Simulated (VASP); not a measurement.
# MgPb2WO6 (Fm-3m) in VASP: notebook

MgPb2WO6 is run at these levels: PBEsol; tasks: single point, relaxation of cell and atoms.

Everything below comes from runs of VASP 6.6.1. Logs are shortened: lines on timing, memory, paths and dates and some standing lists are left out, and cuts for length are marked.

## 1. The cell of the first run

The structure is cubic, space group Fm-3m (No. 225). Conventional cell: a = 7.958 Å, b = 7.958 Å, c = 7.958 Å, α = 90.00°, β = 90.00°, γ = 90.00°. Within 2.7 Å of Mg (site symmetry m-3m) lie 6 O at 2.06 Å. Within 3.7 Å of Pb (site symmetry -43m) lie 12 O at 2.81 Å and 4 W at 3.45 Å and 4 Mg at 3.45 Å. W (site symmetry m-3m) has 6 O at 1.92 Å within 2.5 Å. O (site symmetry 4mm) has 1 W at 1.92 Å and 1 Mg at 2.06 Å within 2.5 Å.

## 2. Single point, PBEsol

INCAR reads:

```
PREC = Accurate
ENCUT = 520
EDIFF = 1E-7
ISMEAR = 0
SIGMA = 0.1
LREAL = F
LASPH = T
NELM = 80
ALGO = Normal
ISIF = 2
LWAVE = F
LCHARG = F
GGA = PS
NBANDS = 51
```

KPOINTS reads:

```
regular mesh
0
Gamma
  4 4 4
```

POSCAR reads:

```
MgPb2WO6
1.0
    0.0000000000      3.9790398939      3.9790398939
    3.9790398939      0.0000000000      3.9790398939
    3.9790398939      3.9790398939      0.0000000000
Mg Pb W O
1 2 1 6
Direct
    0.5000000000      0.5000000000      0.5000000000
    0.7500000000      0.7500000000      0.7500000000
    0.2500000000      0.2500000000      0.2500000000
    0.0000000000      0.0000000000      0.0000000000
    0.7587356164      0.2412643836      0.7587356164
    0.2412643836      0.2412643836      0.7587356164
    0.7587356164      0.7587356164      0.2412643836
    0.7587356164      0.2412643836      0.2412643836
    0.2412643836      0.7587356164      0.2412643836
    0.2412643836      0.7587356164      0.7587356164
```

Potentials or basis: VASP PAW PBE potentials, release 64 (Mg, Pb_d, W_sv, O).

On the command line:

```
$ cat potpaw_PBE.64/Mg/POTCAR potpaw_PBE.64/Pb_d/POTCAR potpaw_PBE.64/W_sv/POTCAR potpaw_PBE.64/O/POTCAR > POTCAR
$ mpirun -np 1 vasp_std > vasp.out
```

OUTCAR:

```text
PREC = Accurate
   ENCUT = 520
   EDIFF = 1E-7
   ISMEAR = 0
   LREAL = F
   LASPH = T
   NELM = 80
   ISIF = 2
   GGA = PS

 ion  position               nearest neighbor table
   1  0.500  0.500  0.500-   5 2.06   6 2.06   7 2.06   8 2.06   9 2.06  10 2.06   2 3.45   3 3.45
                             3 3.45   3 3.45   3 3.45   2 3.45   2 3.45   2 3.45
   2  0.750  0.750  0.750-   5 2.81   7 2.81  10 2.81   7 2.81   8 2.81   9 2.81   5 2.81   6 2.81
                             8 2.81   6 2.81   9 2.81  10 2.81   1 3.45   4 3.45   1 3.45   1 3.45
   3  0.250  0.250  0.250-   5 2.81   7 2.81   8 2.81   7 2.81   9 2.81  10 2.81   5 2.81   6 2.81
                            10 2.81   6 2.81   8 2.81   9 2.81   4 3.45   1 3.45   4 3.45   4 3.45
   4  0.000  0.000  0.000-   5 1.92   6 1.92   7 1.92   8 1.92   9 1.92  10 1.92   2 3.45   3 3.45
                             2 3.45   2 3.45   2 3.45   3 3.45   3 3.45   3 3.45
   5  0.759  0.241  0.759-   4 1.92   1 2.06   2 2.81   2 2.81   3 2.81   3 2.81
   6  0.241  0.241  0.759-   4 1.92   1 2.06   2 2.81   3 2.81   2 2.81   3 2.81
   7  0.759  0.759  0.241-   4 1.92   1 2.06   2 2.81   2 2.81   3 2.81   3 2.81
   8  0.759  0.241  0.241-   4 1.92   1 2.06   2 2.81   3 2.81   2 2.81   3 2.81
   9  0.241  0.759  0.241-   4 1.92   1 2.06   2 2.81   3 2.81   2 2.81   3 2.81
  10  0.241  0.759  0.759-   4 1.92   1 2.06   2 2.81   2 2.81   3 2.81   3 2.81

  LATTYP: Found a face centered cubic cell.
 ALAT       =     7.9580797878

  Lattice vectors:

 A1 = (   0.0000000000,   3.9790398939,   3.9790398939)
 A2 = (   3.9790398939,   0.0000000000,   3.9790398939)
 A3 = (   3.9790398939,   3.9790398939,   0.0000000000)

Analysis of symmetry for initial positions (statically):
=====================================================================
 Subroutine PRICEL returns:
 Original cell was already a primitive cell.

 Routine SETGRP: Setting up the symmetry group for a
 face centered cubic supercell.

 Subroutine GETGRP returns: Found 48 space group operations
 (whereof 48 operations were pure point group operations)
 out of a pool of 48 trial point group operations.

The static configuration has the point symmetry O_h .

Analysis of symmetry for dynamics (positions and initial velocities):
=====================================================================
 Subroutine PRICEL returns:
 Original cell was already a primitive cell.

 Routine SETGRP: Setting up the symmetry group for a
 face centered cubic supercell.

 Subroutine GETGRP returns: Found 48 space group operations
 (whereof 48 operations were pure point group operations)
 out of a pool of 48 trial point group operations.

The dynamic configuration has the point symmetry O_h .

 Subroutine INISYM returns: Found 48 space group operations
 (whereof 48 operations are pure point group operations),
 and found     1 'primitive' translations

----------------------------------------------------------------------------------------

                                     Primitive cell

  volume of cell :     125.9984

  direct lattice vectors                    reciprocal lattice vectors
     0.000000000  3.979039894  3.979039894    -0.125658454  0.125658454  0.125658454
     3.979039894  0.000000000  3.979039894     0.125658454 -0.125658454  0.125658454
     3.979039894  3.979039894  0.000000000     0.125658454  0.125658454 -0.125658454

  length of vectors
     5.627212183  5.627212183  5.627212183     0.217646826  0.217646826  0.217646826

  position of ions in fractional coordinates (direct lattice)
     0.500000000  0.500000000  0.500000000
     0.750000000  0.750000000  0.750000000
     0.250000000  0.250000000  0.250000000
     0.000000000  0.000000000  0.000000000
     0.758735616  0.241264384  0.758735616
     0.241264384  0.241264384  0.758735616
     0.758735616  0.758735616  0.241264384
     0.758735616  0.241264384  0.241264384
     0.241264384  0.758735616  0.241264384
     0.241264384  0.758735616  0.758735616

  ion indices of the primitive-cell ions
   primitive index   ion index
                 1           1
                 2           2
                 3           3
                 4           4
                 5           5
                 6           6
                 7           7
                 8           8
                 9           9
                10          10

----------------------------------------------------------------------------------------

 KPOINTS: regular mesh

Automatic generation of k-mesh.
 Grid dimensions read from file:
 generate k-points for:    4    4    4

 Generating k-lattice:

  Cartesian coordinates                     Fractional coordinates (reciprocal lattice)
    -0.031414613  0.031414613  0.031414613     0.250000000  0.000000000  0.000000000
     0.031414613 -0.031414613  0.031414613     0.000000000  0.250000000  0.000000000
     0.031414613  0.031414613 -0.031414613     0.000000000  0.000000000  0.250000000

  Length of vectors
     0.054411707  0.054411707  0.054411707

  Shift w.r.t. Gamma in fractional coordinates (k-lattice)
     0.000000000  0.000000000  0.000000000

 Subroutine IBZKPT returns following result:
 ===========================================

 Found      8 irreducible k-points:

 Following reciprocal coordinates:
            Coordinates               Weight
  0.000000  0.000000  0.000000      1.000000
  0.250000  0.000000  0.000000      8.000000
  0.500000  0.000000  0.000000      4.000000
  0.250000  0.250000  0.000000      6.000000
  0.500000  0.250000  0.000000     24.000000
 -0.250000  0.250000  0.000000     12.000000
  0.500000  0.500000  0.000000      3.000000
 -0.250000  0.500000  0.250000      6.000000
   k-points           NKPTS =      8   k-points in BZ     NKDIM =      8   number of bands    NBANDS=     51
   number of dos      NEDOS =    301   number of ions     NIONS =     10
   total plane-waves  NPLWV =  74088
   dimension x,y,z NGX =    42 NGY =   42 NGZ =   42
   dimension x,y,z NGXF=    84 NGYF=   84 NGZF=   84
   ions per type =               1   2   1   6
   NGX,Y,Z   is equivalent  to a cutoff of  12.41, 12.41, 12.41 a.u.
   NGXF,Y,Z  is equivalent  to a cutoff of  24.82, 24.82, 24.82 a.u.
 SYSTEM =  unknown system
   PREC   = accura    normal or accurate (medium, high low for compatibility)
   ISTART =      0    job   : 0-new  1-cont  2-samecut
   ICHARG =      2    charge: 1-file 2-atom 10-const
   ISPIN  =      1    spin polarized calculation?
   LNONCOLLINEAR =      F non collinear calculations
   LSORBIT =      F    spin-orbit coupling
   LASPH  =      T    aspherical Exc in radial PAW
   ENCUT  =  520.0 eV  38.22 Ry    6.18 a.u.  10.46 10.46 10.46*2*pi/ulx,y,z
   NELM   =     80;   NELMIN=  2; NELMDL= -5     # of ELM steps
   EDIFF  = 0.1E-06   stopping-criterion for ELM
   LREAL  =      F    real-space projection
   EDIFFG = 0.1E-05   stopping-criterion for IOM
   NSW    =      0    number of steps for IOM
   IBRION =     -1    ionic relax: 0-MD 1-quasi-New 2-CG
   NFREE  =      0    steps in history (QN), initial steepest desc. (CG)
   ISIF   =      2    stress and relaxation
   ISYM   =      2    0-nonsym 1-usesym 2-fastsym
   POTIM  = 0.5000    time-step for ionic-motion
   TEBEG  =    0.0;   TEEND  =   0.0 temperature during run
   PSTRESS=    0.0 pullay stress
   NELECT =      80.0000    total number of electrons
   NUPDOWN=      -1.0000    fix difference up-down
   EMIN   =  10.00;   EMAX   =-10.00  energy-range for DOS
   EFERMI =   0.00;   METHOD = LEGACY
   ISMEAR =     0;   SIGMA  =   0.10  broadening in eV -4-tet -1-fermi 0-gaus
   EFERMI_NEDOS =   21; number of points for ismear=-14 and -15
   IALGO  =     38    algorithm
   IMIX   =      4    mixing-type and parameters
     AMIX     =   0.40;   BMIX     =  1.00
     AMIX_MAG =   1.60;   BMIX_MAG =  1.00
  volume/ion in A,a.u.               =      12.60        85.03
  Fermi-wavevector in a.u.,A,eV,Ry     =   1.407073  2.658982 26.937543  1.979854
  Thomas-Fermi vector in A             =   2.529369
   LORBIT       =      0    0 simple, 1 ext, 2 COOP (PROOUT), +10 PAW based schemes
   GGA     = PS    functional components
   LHFCALC =     F    Hartree Fock is set to
   AEXX    =    0.0000 exact exchange contribution
   IVDW    =     0    specifies the selected vdW correction
   LEPSILON=     F    determine dielectric tensor
   LRPA    =     F    only Hartree local field effects (RPA)
 non-spin polarized calculation
 Gauss-broadening in eV      SIGMA  =   0.10
  energy-cutoff  :      520.00
  volume of cell :      126.00
 maximum number of plane-waves:      3426
 NGX is ok and might be reduce to    42
   NGX = 21   NGY = 21   NGZ = 21

 number of electron      80.0000009 magnetization

 Free energy of the ion-electron system (eV)
  ---------------------------------------------------
  ext. energy  EPLUGINS =         0.00000000
  ---------------------------------------------------
  free energy    TOTEN  =       -74.19556590 eV

  energy without entropy =      -74.19556590  energy(sigma->0) =      -74.19556590

 E-fermi :   5.9116     XC(G=0): -11.5797

 val. band max:        5.3248023333   @ k =   0.5000   0.5000   0.0000
 cond. band min:       7.7466529243   @ k =   0.0000   0.0000   0.0000
 fundamental gap:      2.4218505909
 Fermi energy:         5.9116288208

 k-point     1 :       0.0000    0.0000    0.0000
  band No.  band energies     occupation
      1     -69.1739      2.00000
      2     -33.4332      2.00000
      3     -33.4332      2.00000
      4     -33.4332      2.00000
      5     -12.6887      2.00000
      6     -11.5551      2.00000
[... 43 lines left out ...]
     50      14.4341      0.00000
     51      14.4342      0.00000
[... 376 lines left out ...]
     50      13.0734      0.00000
     51      14.1741      0.00000

------------------------ aborting loop because EDIFF is reached ----------------------------------------

  FORCE on cell =-STRESS in cart. coord.  units (eV):
  Direction    XX          YY          ZZ          XY          YZ          ZX
  --------------------------------------------------------------------------------------
  -------------------------------------------------------------------------------------
  Total        0.1677864      0.1677864      0.1677864      0.0000000      0.0000000     -0.0000000
  in kB        2.1335477      2.1335477      2.1335477      0.0000000      0.0000000     -0.0000000
  external PRESSURE =       2.1335477 kB  Pullay stress =       0.0000000 kB

 VOLUME and BASIS-vectors are now :
 -----------------------------------------------------------------------------
  energy-cutoff  :      520.00
  volume of cell :      126.00
      direct lattice vectors                 reciprocal lattice vectors
     0.000000000  3.979039894  3.979039894    -0.125658454  0.125658454  0.125658454
     3.979039894  0.000000000  3.979039894     0.125658454 -0.125658454  0.125658454
     3.979039894  3.979039894  0.000000000     0.125658454  0.125658454 -0.125658454

 POSITION                                       TOTAL-FORCE (eV/Angst)
 -----------------------------------------------------------------------------------
      3.97904      3.97904      3.97904         0.000000     -0.000000      0.000000
      5.96856      5.96856      5.96856         0.000000     -0.000000      0.000000
      1.98952      1.98952      1.98952         0.000000     -0.000000      0.000000
      0.00000      0.00000      0.00000         0.000000     -0.000000      0.000000
      3.97904      6.03808      3.97904         0.000000     -0.218480      0.000000
      3.97904      3.97904      1.92000         0.000000     -0.000000      0.218480
      3.97904      3.97904      6.03808         0.000000     -0.000000     -0.218480
      1.92000      3.97904      3.97904         0.218480     -0.000000      0.000000
      3.97904      1.92000      3.97904         0.000000      0.218480      0.000000
      6.03808      3.97904      3.97904        -0.218480     -0.000000      0.000000
 -----------------------------------------------------------------------------------
    total drift:                                0.000000      0.000000      0.000000

  FREE ENERGIE OF THE ION-ELECTRON SYSTEM (eV)
  ---------------------------------------------------
  free  energy   TOTEN  =       -74.1955658987 eV

  energy  without entropy=      -74.1955658987  energy(sigma->0) =      -74.19556590
```

Run time: 71 s. Hardware: 1 thread of Oxide Virtual Turin-like, shared host; peak memory 0.24 GiB.

What came out:

```
Free energy            : -74.1956 eV
Pressure               : 0.2 GPa
Largest force          : 0.218 eV/Å
Band gap on the k mesh : 2.42 eV (least direct gap 2.63 eV)
```

Forces on the atoms (eV/Å):
```
Mg   0.000  0.000  0.000
Pb   0.000  0.000  0.000
Pb   0.000  0.000  0.000
W    0.000  0.000  0.000
O    0.000 -0.218  0.000
O    0.000  0.000  0.218
O    0.000  0.000 -0.218
O    0.218  0.000  0.000
O    0.000  0.218  0.000
O   -0.218  0.000  0.000
```

Levels at points of the mesh, in eV from the valence-band top:
```csv
k point,band 37,band 38,band 39,band 40,band 41,band 42,band 43,band 44
"(0.00, 0.00, 0.00)",-0.97,-0.20,-0.20,-0.20,2.42,2.42,2.42,6.69
"(0.50, 0.00, 0.00)",-0.91,-0.91,-0.70,-0.64,2.80,3.21,3.21,3.88
"(0.50, 0.50, 0.00)",-0.90,-0.90,-0.16,0.00,2.69,3.20,3.97,3.97
```

Caveat: the PAW data sets were made with another functional, which shifts forces and pressure a little; spin-orbit coupling is left out, which moves the levels of the heavy elements. A k mesh can miss the band edges.

## 3. Relaxation of cell and atoms, PBEsol

This run uses another cell than the first one, of 13.21 Å³/atom.

INCAR reads:

```
SYSTEM = MgPb2WO6
PREC = Accurate ; ENCUT = 600
EDIFF = 1E-6 ; ISMEAR = 0
SIGMA = 0.1 ; LREAL = .FALSE.
LASPH = .TRUE. ; NELM = 100
ALGO = Normal ; ISIF = 3
LWAVE = .FALSE. ; LCHARG = .FALSE.
GGA = PS ; IBRION = 2
NSW = 100 ; EDIFFG = -0.05
```

KPOINTS reads:

```
Automatic mesh
0
G
  4 4 4
  0 0 0
```

POSCAR reads:

```
MgPb2WO6
1.0
    0.0000000000      4.0425740000      4.0425740000
    4.0425740000      0.0000000000      4.0425740000
    4.0425740000      4.0425740000      0.0000000000
Mg Pb W O
1 2 1 6
Direct
    0.5000000000      0.5000000000      0.5000000000
    0.7500000000      0.7500000000      0.7500000000
    0.2500000000      0.2500000000      0.2500000000
    0.0000000000      0.0000000000      0.0000000000
    0.7583110000      0.2416890000      0.7583110000
    0.2416890000      0.2416890000      0.7583110000
    0.7583110000      0.7583110000      0.2416890000
    0.7583110000      0.2416890000      0.2416890000
    0.2416890000      0.7583110000      0.2416890000
    0.2416890000      0.7583110000      0.7583110000
```

Potentials or basis: VASP PAW PBE potentials, release 64 (Mg, Pb_d, W_sv, O).

On the command line:

```
$ cat potpaw_PBE.64/Mg/POTCAR potpaw_PBE.64/Pb_d/POTCAR potpaw_PBE.64/W_sv/POTCAR potpaw_PBE.64/O/POTCAR > POTCAR
$ mpirun -np 1 vasp_std > vasp.out
```

Run time: 5.5 min. Hardware: 1 thread of Oxide Virtual Turin-like, shared host; peak memory 0.35 GiB.

Results (log left out):

```
Free energy                           : -74.2265 eV
Relaxed volume                        : 12.55 Å³/atom
Relaxed cell                          : a = 5.619 Å, b = 5.619 Å, c = 5.619 Å, α = 60.00°, β = 60.00°, γ = 60.00°
Space group after relaxing (to 0.1 Å) : Fm-3m (No. 225)
Energy gained by relaxing             : 17.0 meV/atom
Ionic steps                           : 5
Pressure after relaxing               : 0.0 GPa
Largest force after relaxing          : 0.026 eV/Å
Band gap on the k mesh                : 2.38 eV (least direct gap 2.61 eV)
```

Forces on the atoms (eV/Å):
```
Mg   0.000  0.000  0.000
Pb   0.000  0.000  0.000
Pb   0.000  0.000  0.000
W    0.000  0.000  0.000
O    0.000  0.026  0.000
O    0.000  0.000 -0.026
O    0.000  0.000  0.026
O   -0.026  0.000  0.000
O    0.000 -0.026  0.000
O    0.026  0.000  0.000
```

Step by step:
| step | energy change (eV) | largest force (eV/Å) | pressure (GPa) | volume (Å³) |
| --- | --- | --- | --- | --- |
| 1 | 0.0000 | 0.5696 | -8.15 | 132.13 |
| 2 | 0.2640 | 2.2393 | 14.11 | 119.70 |
| 3 | -0.1513 | 0.3466 | -0.94 | 127.20 |
| 4 | -0.1513 | 0.3669 | -0.77 | 127.10 |
| 5 | -0.1697 | 0.0261 | 0.03 | 125.46 |

Final structure:
```xyz
10
Lattice="0.0000 3.9734 3.9734 3.9734 0.0000 3.9734 3.9734 3.9734 0.0000" Properties=species:S:1:pos:R:3 pbc="T T T"
Mg    3.9734    3.9734    3.9734
Pb    5.9601    5.9601    5.9601
Pb    1.9867    1.9867    1.9867
W     0.0000    0.0000    0.0000
O     3.9734    6.0222    3.9734
O     3.9734    3.9734    1.9245
O     3.9734    3.9734    6.0222
O     1.9245    3.9734    3.9734
O     3.9734    1.9245    3.9734
O     6.0222    3.9734    3.9734
```

Levels at points of the mesh, in eV from the valence-band top:
```tsv
k point	band 37	band 38	band 39	band 40	band 41	band 42	band 43	band 44
(0.00, 0.00, 0.00)	-0.99	-0.23	-0.23	-0.23	2.38	2.38	2.38	6.69
(0.50, 0.00, 0.00)	-0.93	-0.93	-0.71	-0.67	2.76	3.16	3.16	3.88
(0.50, 0.50, 0.00)	-0.92	-0.92	-0.18	0.00	2.69	3.13	3.90	3.90
```

Caveat: the PAW data sets were made with another functional, which shifts forces and pressure a little; spin-orbit coupling is left out, which moves the levels of the heavy elements; the relaxation stopped at a loose force limit of 0.05 eV/Å, so its end isn't a converged minimum. A k mesh can miss the band edges.
